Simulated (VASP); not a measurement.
# TaAs: convergence with the k-mesh and smearing, part 4 of 4

How sensitive are energy, pressure and forces of TaAs to the k-mesh and smearing? The atoms are off their equilibrium sites, so that forces can be compared too. The series runs use PBEsol. The atoms of the start are displaced at random from the sites of a I4_1md cell.

VASP 6.6.1; PBEsol; plane waves and PAW (Ta_pv, As).

Still holding for the runs below: Spin-orbit coupling is off here; with elements this heavy it splits and shifts levels by tenths of an eV or more.

So far. Step 19 (Smearing: ISMEAR = 2, SIGMA = 0.2): Against the run before the energy at zero width moves by -0.02 meV an atom and the pressure by -0.01 GPa, after 14 cycles in 15 s. The entropy term T·S comes to 0.68 meV an atom in size.

## (20) Smearing: ISMEAR = 2, SIGMA = 0.5 (continued)

From OUTCAR (step 20):

```text
  Total       -1.2737081     -1.2656207     -1.4634369      0.0224032      0.0396097      0.3886950
  in kB      -29.3266584    -29.1404486    -33.6950945      0.5158260      0.9119986      8.9495593
  external PRESSURE =     -30.7207338 kB  Pullay stress =       0.0000000 kB

 POSITION                                       TOTAL-FORCE (eV/Angst)
 -----------------------------------------------------------------------------------
     -0.03912     -1.73614     -0.02597         0.260635      0.291944      0.048648
      0.00419     -3.46706     -2.95724        -0.371983      0.290726      0.019512
     -0.02693     -1.69943     -4.91956        -0.087160     -0.560141     -0.075842
     -1.74795     -1.73902     -1.98997         0.198508     -0.022529      0.007683
 -----------------------------------------------------------------------------------
    total drift:                               -0.000007      0.000155     -0.000070

  FREE ENERGIE OF THE ION-ELECTRON SYSTEM (eV)
  ---------------------------------------------------
  free  energy   TOTEN  =       -37.6809948820 eV

  energy  without entropy=      -37.6830313974  energy(sigma->0) =      -37.68150401

[... 2 parts as in an earlier step ...]

[... 1 further part left out ...]
[key lines of the parts left out:]
E-fermi :   6.8251
```

Against the run before the energy at zero width moves by +0.09 meV an atom and the pressure by +0.01 GPa, after 14 cycles in 16 s. The entropy term T·S comes to 0.51 meV an atom in size.

## (21) Smearing: ISMEAR = -5

INCAR reads:

```
SYSTEM = TaAs
PREC = Accurate
ENCUT = 400
EDIFF = 1E-06
NELM = 100
ISMEAR = -5
SIGMA = 0.05
LREAL = .FALSE.
ALGO = Normal
GGA = PS
NBANDS = 22
LASPH = .TRUE.
LORBIT = 11
LWAVE = .FALSE.
LCHARG = .FALSE.
KPAR = 4
ISIF = 2
```

POSCAR reads:

```
TaAs
1.0
    0.0000000000     -3.4436267244      0.0000000000
   -3.4436267244      0.0000000000      0.0000000000
    1.7218133622     -1.7218133622     -5.8679415361
Ta As
2 2
Direct
    0.5019470000      0.0135720000      0.0044260000
    0.7548230000      0.2507650000      0.5039650000
    0.0743110000      0.4270100000      0.8383800000
    0.3354340000      0.6771520000      0.3391260000
```

KPOINTS reads:

```
Automatic mesh
0
Gamma
7 7 4
0 0 0
```

The projector-augmented-wave data sets are Ta_pv and As (PBE family, release 64).

Started as:

```bash
> mpirun -np 4 vasp_std
```

The program printed:

```text
[... set-up lines as in an earlier step ...]
 entering main loop
       N       E                     dE             d eps       ncg     rms          rms(c)
DAV:   1     0.207240529233E+03    0.20724E+03   -0.14559E+04  4372   0.116E+03
DAV:   2    -0.306731004832E+02   -0.23791E+03   -0.22845E+03  5128   0.329E+02
DAV:   3    -0.394033145010E+02   -0.87302E+01   -0.85365E+01  5628   0.580E+01
DAV:   4    -0.395441966979E+02   -0.14088E+00   -0.14028E+00  5284   0.700E+00
[...]
DAV:  12    -0.376820267259E+02    0.41775E-05   -0.12419E-05  5412   0.274E-02    0.814E-03
DAV:  13    -0.376820252140E+02    0.15119E-05   -0.29636E-06  4024   0.122E-02    0.681E-04
DAV:  14    -0.376820251639E+02    0.50040E-07   -0.10983E-07  2652   0.248E-03
   1 F= -.37682025E+02 E0= -.37682025E+02  d E =0.000000E+00
```

Run time: 16 s. Hardware: 4 MPI ranks of AMD EPYC 9R45, shared host; peak memory 0.82 GiB.

OUTCAR, selected parts (step 21):

```text
  Total       -1.2515118     -1.2460997     -1.5158379      0.0266220      0.0241780      0.4070981
  in kB      -28.8155958    -28.6909849    -34.9016061      0.6129628      0.5566903      9.3732844
  external PRESSURE =     -30.8027289 kB  Pullay stress =       0.0000000 kB

 POSITION                                       TOTAL-FORCE (eV/Angst)
 -----------------------------------------------------------------------------------
     -0.03912     -1.73614     -0.02597         0.260170      0.268311      0.068581
      0.00419     -3.46706     -2.95724        -0.345685      0.288430      0.033361
     -0.02693     -1.69943     -4.91956        -0.092575     -0.541005     -0.092059
     -1.74795     -1.73902     -1.98997         0.178090     -0.015736     -0.009883
 -----------------------------------------------------------------------------------
    total drift:                               -0.000008      0.000159     -0.000068

  FREE ENERGIE OF THE ION-ELECTRON SYSTEM (eV)
  ---------------------------------------------------
  free  energy   TOTEN  =       -37.6820251639 eV

  energy  without entropy=      -37.6820251639  energy(sigma->0) =      -37.68202516

[... 2 parts as in an earlier step ...]

[... 1 further part left out ...]
[key lines of the parts left out:]
E-fermi :   6.7791
```

Against the first of the series the energy at zero width stays within 0.01 meV an atom and the pressure within 0.01 GPa, after 14 cycles in 16 s.

## (22) The smearing series as a table

This step: convergence of PBEsol results with the smearing; plane waves and PAW (VASP 6.6.1).

Derived from the runs above.

One cell and one 7×7×4 mesh. Free energy against width, by row:

| Gaussian width σ (eV) | free energy less that at the narrowest width (meV/atom) |
| --- | --- |
| 0.01 | 0 |
| 0.05 | -0.03 |
| 0.1 | -0.26 |
| 0.2 | -1.52 |
| 0.5 | -12.59 |

Differences are taken from the run with ISMEAR = 0, SIGMA = 0.01. Results of the series, by row:

| setting | status | energy less the reference (meV/atom) | pressure (GPa) | largest force difference (meV/Å) | gap (eV) | SCF cycles | wall time (s) |
| --- | --- | --- | --- | --- | --- | --- | --- |
| ISMEAR = 0, SIGMA = 0.01 | converged | 0 | -3.08 | 0 | 0.0931 | 14 | 14.6 |
| ISMEAR = 0, SIGMA = 0.05 | converged | 0.0325 | -3.079 | 2.105 | 0.0934 | 14 | 14.4 |
| ISMEAR = 0, SIGMA = 0.1 | converged | 0.07991 | -3.073 | 6.935 | 0.0939 | 14 | 14.2 |
| ISMEAR = 0, SIGMA = 0.2 | converged | 0.3309 | -3.051 | 19.66 | 0.0945 | 14 | 14.8 |
| ISMEAR = 0, SIGMA = 0.5 | converged | 2.633 | -2.899 | 41.7 | 0.0948 | 14 | 14.6 |
| ISMEAR = 2, SIGMA = 0.01 | converged | 0 | -3.08 | 0.002 | 0.0931 | 14 | 16 |
| ISMEAR = 2, SIGMA = 0.05 | converged | 0.007425 | -3.081 | 0.946 | 0.0931 | 14 | 16 |
| ISMEAR = 2, SIGMA = 0.1 | converged | 0.05941 | -3.079 | 1.846 | 0.0934 | 14 | 16.4 |
| ISMEAR = 2, SIGMA = 0.2 | converged | 0.04312 | -3.084 | 5.656 | 0.0938 | 14 | 15.4 |
| ISMEAR = 2, SIGMA = 0.5 | converged | 0.1303 | -3.072 | 26.29 | 0.0949 | 14 | 16 |
| ISMEAR = -5 | converged | 2.50e-6 | -3.08 | 0.029 | 0.0931 | 14 | 15.8 |

## (23) Outcome

```
k-mesh from which the energy stays within 10 meV/atom of the reference : 5 5 3
k-mesh from which the energy stays within 1 meV/atom of the reference  : 10 10 6
k-mesh from which the pressure stays within 0.2 GPa of the reference   : 5 5 3
spread of the pressure over the k-mesh                                 : 2.68 GPa
spread of the energy over the k-mesh                                   : 238 meV/atom
spread of the pressure over the smearing                               : 0.185 GPa
spread of the energy over the smearing                                 : 2.63 meV/atom
```

From 10 10 6 on, the energy stays within 1 meV an atom of the reference, at 62 % of its time. The pressure holds within 0.2 GPa from 5 5 3 on. A metal's Fermi surface slows this convergence. The gap in the table jumps with the points that each mesh happens to hold, and is no measure of convergence. The usual rule keeps the entropy term T·S under 1 meV an atom, which holds up to a width of 0.1 eV for Gaussian and 0.5 eV for second-order Methfessel-Paxton. That rule is made for Methfessel-Paxton; with the other schemes the zero-width estimate is the energy to use. Farthest in energy from the narrowest smearing lies ISMEAR = 0, SIGMA = 0.5 (+2.6 meV an atom, +0.18 GPa, 41.7 meV/Å in forces). On a fixed mesh a narrow width is not the exact answer for a metal: it samples the Fermi surface more noisily. Differences are taken from the run with 12 12 7, which is itself not the exact limit. The runs at 2 2 1; 3 3 2; 4 4 2 are over 30 meV an atom or 2 GPa off and describe the material poorly.

[Lines on the potential files, build, host, timing and source positions are cut from VASP's logs without a mark.]

[Logs are printed without paths, hosts, clocks, repeated set-up lines and the standing remarks that a program may print on its own settings, such as how far it seeks lower states.]

[Hosts, paths, dates, database ids (printed as entryN), source tags and the programs' standing remarks are cut or masked in the printed files.]

[A measured line is paired with the nearest computed mode of its activity, which favours agreement.]

[In band tables of VASP the shares of atoms and orbitals are scaled to a sum of 1 inside the atoms' spheres.]
